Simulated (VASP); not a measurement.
# ZrOs: equation of state with PBE

The system is ZrOs.

```xyz
2
Lattice="3.2630 0.0000 0.0000 0.0000 3.2630 0.0000 0.0000 0.0000 3.2630" Properties=species:S:1:pos:R:3 pbc="T T T"
Os    0.0000    0.0000    0.0000
Zr    1.6315    1.6315    1.6315
```

```json
{
  "Program": "VASP 6.6.1",
  "Task": "equation of state",
  "Functional": "PBE",
  "Potentials or basis": "VASP PAW PBE potentials, release 64 (Os, Zr_sv)",
  "Cutoff": "520 eV",
  "k mesh": "8 × 8 × 8",
  "Occupations": "fermi-dirac, width 0.05 eV",
  "Spin": "no spin polarisation"
}
```

| Property | Result |
| --- | --- |
| Equilibrium volume | 17.67 Å³/atom |
| Bulk modulus | 210 GPa |
| Pressure derivative of the bulk modulus | 3.7 |

Energy against volume, from the lowest point:
| volume (Å³/atom) | energy (meV/atom) |
| --- | --- |
| 16.329 | 75.05 |
| 16.676 | 39.75 |
| 17.023 | 16.14 |
| 17.371 | 3.20 |
| 17.718 | 0.00 |
| 18.066 | 5.67 |
| 18.413 | 19.36 |

All runs of the series together: 3.3 min on 1 thread of AMD EPYC 7R43 64-Core Processor (Zen 3) (shared host).

The run has no spin-orbit coupling, so splittings on Os are missing. Zero-point motion and thermal expansion aren't in these numbers.
